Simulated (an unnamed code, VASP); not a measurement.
# Cross-check of SnSe2 between VASP and the unnamed code, part 2 of 2

One calculation is typed for both programs; each brings its own data sets. How far apart do they land? Of the first pair: The structure shown is the end of the unnamed-code relaxation below.

VASP 6.6.1 and the unnamed code.

So far. Step 3 (VASP: single point, PBE with D3(BJ), cell relaxed in …): The run ends at a pressure of -1.78 GPa, with forces up to 0.012 eV/Å.

## Step 6: VASP: single point, PBE with D3(BJ), start cell, pair 2

Level of this step: PBE with D3(BJ); plane waves and PAW (Se, Sn_d) (VASP).

The same cell, functional, mesh and smearing now go to VASP, with its own data sets.

Contents of INCAR:

```
SYSTEM = SnSe2
PREC = Accurate
ENCUT = 400
EDIFF = 1E-06
NELM = 120
ISMEAR = 0
SIGMA = 0.02
LREAL = .FALSE.
ALGO = Normal
GGA = PE
IVDW = 12
NBANDS = 19
LORBIT = 11
LWAVE = .FALSE.
LCHARG = .FALSE.
ISIF = 2
LASPH = .TRUE.
GGA_COMPAT = .FALSE.
EFERMI = MIDGAP
KPAR = 2
```

Contents of POSCAR:

```
SnSe2
1.0
    3.8395960000      0.0000000000      0.0000000000
   -1.9197980000      3.3251880000      0.0000000000
    0.0000000000      0.0000000000      6.0678680000
Se Sn
2 1
Direct
    0.3333333333      0.6666666667      0.2652776890
    0.6666666667      0.3333333333      0.7347223110
    0.0000000000      0.0000000000      0.0000000000
```

Contents of KPOINTS:

```
Automatic mesh
0
Gamma
21 21 10
0 0 0
```

PAW data sets: Se and Sn_d (PBE family, release 64).

Command:

```bash
$ mpirun -np 2 vasp_std
```

Numbers of over 12 decimals in the logs are rounded to 6 here.

The program printed:

```text
[... set-up lines as in an earlier step ...]
 entering main loop
       N       E                     dE             d eps       ncg     rms          rms(c)
DAV:   1     0.182443966188E+03    0.18244E+03   -0.10651E+04 16826   0.130E+03
DAV:   2     0.762044888913E+01   -0.17482E+03   -0.16941E+03 18005   0.339E+02
DAV:   3    -0.114460947047E+02   -0.19067E+02   -0.18591E+02 20276   0.107E+02
DAV:   4    -0.120480721662E+02   -0.60198E+00   -0.60079E+00 19520   0.202E+01
[...]
DAV:  10    -0.118156348044E+02   -0.94291E-05   -0.12809E-04 20907   0.762E-02    0.319E-02
DAV:  11    -0.118156629400E+02   -0.28136E-04   -0.46721E-05 17300   0.389E-02    0.976E-03
DAV:  12    -0.118156626821E+02    0.25787E-06   -0.22964E-06 17532   0.116E-02
   1 F= -.12896530E+02 E0= -.12896530E+02  d E =-.418367E-45
```

Parts of OUTCAR (step 6):

```text
 Edisp (eV)   -1.08087

  Total      -0.20032    -0.20032    -0.50066    -0.00000     0.00000     0.00000
  in kB      -4.14282    -4.14282   -10.35416    -0.00000     0.00000     0.00000
  external pressure =       -6.21 kB  Pullay stress =        0.00 kB

 POSITION                                       TOTAL-FORCE (eV/Angst)
 -----------------------------------------------------------------------------------
     -0.00000      2.21679      1.60967         0.000000      0.000000     -0.118435
      1.91980      1.10840      4.45820        -0.000000     -0.000000      0.118435
      0.00000      0.00000      0.00000         0.000000      0.000000      0.000000
 -----------------------------------------------------------------------------------
    total drift:                               -0.000000      0.000000      0.000000

  FREE ENERGIE OF THE ION-ELECTRON SYSTEM (eV)
  ---------------------------------------------------
  free  energy   TOTEN  =       -12.8965304817 eV

  energy  without entropy=      -12.8965304817  energy(sigma->0) =      -12.89653048

[... 1 part as in an earlier step ...]

[... 2 further parts left out ...]
[key lines of the parts left out:]
E-fermi :   4.4903
```

The run ends at a pressure of -0.62 GPa, with forces up to 0.12 eV/Å.

## Step 7: Side by side

What differs besides the data sets and the points named for the pairs above, as far as they apply: the data sets hold 46 valence electrons in the unnamed code (on its PAW soft_1 files) and 26 in VASP; the cutoff is 420 eV in the unnamed code and 400 eV in VASP. Total energies have different zeros and are not compared.

Forces (eV/Å; atoms numbered as in POSCAR):

```
atom       unnamed x, y, z          VASP x, y, z
 Se1  0.000, 0.000, -0.132  0.000, 0.000, -0.118
 Se2   0.000, 0.000, 0.132   0.000, 0.000, 0.118
 Sn3   0.000, 0.000, 0.000   0.000, 0.000, 0.000
```

The forces differ by 6.4 meV/Å r.m.s., which is 11.5 % of the r.m.s. force of 0.056 eV/Å (both taken over all components).

## Step 8: unnamed code: relaxation, PBE with D3(BJ)

This run makes the geometry at which the two programs are then compared. The cell compared in this pair holds 77.28 Å³, against 77.47 Å³ for the pair before.

The structure compared here is the end of the unnamed-code relaxation.

This is the run of step 5 again, met here at its other cell.

## Step 9: VASP: single point, PBE with D3(BJ), cell relaxed in part, pair 3

The same cell, functional, mesh and smearing now go to VASP, with its own data sets.

INCAR: that of step 6 with these lines changed.

```diff
@@ -2,3 +2,3 @@
 PREC = Accurate
-ENCUT = 400
+ENCUT = 500
 EDIFF = 1E-06
```

Contents of POSCAR:

```
SnSe2
1.0
    3.8348828133      0.0000000000      0.0000000000
   -1.9174414066      3.3211059368      0.0000000000
    0.0000000000      0.0000000000      6.0678681448
Se Sn
2 1
Direct
    0.3333333333      0.6666666667      0.2631550172
    0.6666666667      0.3333333333      0.7368449828
    0.0000000000      0.0000000000      0.0000000000
```

KPOINTS is that of step 6.

Command:

```bash
$ mpirun -np 2 vasp_std
```

The program printed:

```text
[... set-up lines as in an earlier step ...]
 entering main loop
       N       E                     dE             d eps       ncg     rms          rms(c)
DAV:   1     0.198264004230E+03    0.19826E+03   -0.11991E+04 16796   0.151E+03
DAV:   2     0.102361745245E+02   -0.18803E+03   -0.18229E+03 17769   0.378E+02
DAV:   3    -0.113157635582E+02   -0.21552E+02   -0.20974E+02 20519   0.114E+02
DAV:   4    -0.120481038176E+02   -0.73234E+00   -0.73090E+00 19697   0.218E+01
[...]
DAV:  10    -0.118147467349E+02   -0.86334E-05   -0.12480E-04 21206   0.777E-02    0.326E-02
DAV:  11    -0.118147755132E+02   -0.28778E-04   -0.46582E-05 17344   0.393E-02    0.904E-03
DAV:  12    -0.118147753809E+02    0.13228E-06   -0.23579E-06 17626   0.118E-02
   1 F= -.12898133E+02 E0= -.12898133E+02  d E =-.669219E-55
```

OUTCAR, selected parts (step 9):

```text
 Edisp (eV)   -1.08336

  Total       0.03281     0.03281    -0.08386     0.00000     0.00000     0.00000
  in kB       0.68019     0.68019    -1.73863     0.00000     0.00000     0.00000
  external pressure =       -0.13 kB  Pullay stress =        0.00 kB

 POSITION                                       TOTAL-FORCE (eV/Angst)
 -----------------------------------------------------------------------------------
     -0.00000      2.21407      1.59679         0.000000     -0.000000      0.014658
      1.91744      1.10704      4.47108        -0.000000      0.000000     -0.014658
      0.00000      0.00000      0.00000         0.000000      0.000000      0.000000
 -----------------------------------------------------------------------------------
    total drift:                               -0.000000     -0.000000     -0.000000

  FREE ENERGIE OF THE ION-ELECTRON SYSTEM (eV)
  ---------------------------------------------------
  free  energy   TOTEN  =       -12.8981328208 eV

  energy  without entropy=      -12.8981328208  energy(sigma->0) =      -12.89813282

[... 1 part as in an earlier step ...]

[... 2 further parts left out ...]
[key lines of the parts left out:]
E-fermi :   4.5239
```

The run ends at a pressure of -0.01 GPa, with forces up to 0.015 eV/Å.

## Step 10: Side by side

What differs besides the data sets and the points named for the pairs above, as far as they apply: the data sets hold 46 valence electrons in the unnamed code (on its PAW soft_1 files) and 26 in VASP. Total energies have different zeros and are not compared.

Compared:

```
              quantity  unnamed  VASP  difference
        pressure (GPa)   -0.09  -0.01       -0.08
gap on the k mesh (eV)   0.437  0.433      +0.004
```

The largest component of a force difference here is 14 meV/Å. A gap on the mesh is an upper bound, since the band edges may lie between its points.

## Step 11: Outcome

* difference in pressure (single point, PBE with D3(BJ), cell relaxed in part, pair 1): -0.062 GPa
* r.m.s. force difference (single point, PBE with D3(BJ), start cell, pair 2): 6.4 meV/Å
* difference in gap on the k mesh (single point, PBE with D3(BJ), cell relaxed in part, pair 3): 0.0041 eV
* r.m.s. force difference (single point, PBE with D3(BJ), cell relaxed in part, pair 3): 6.8 meV/Å

The r.m.s. force difference is 6.8 meV/Å (single point, PBE with D3(BJ), cell relaxed in part, pair 3), within the 12 meV/Å picked in this series as the mark of a large difference. The data sets hold unlike numbers of valence electrons (46 in the unnamed code and 26 in VASP), so part of the differences may come from the potentials. 1 further pair of this series is not shown here. How closely two codes agree says nothing of how well the functional describes the real material.

[Lines on the potential files, build, host, timing and source positions are cut from VASP's logs without a mark.]

[Logs are printed without paths, hosts, clocks, repeated set-up lines and the standing remarks that a program may print on its own settings, such as how far it seeks lower states.]

[Hosts, paths, dates, database ids (printed as entryN), source tags and the programs' standing remarks are cut or masked in the printed files.]

[VASP runs that did not converge can be left out without a line of their own.]
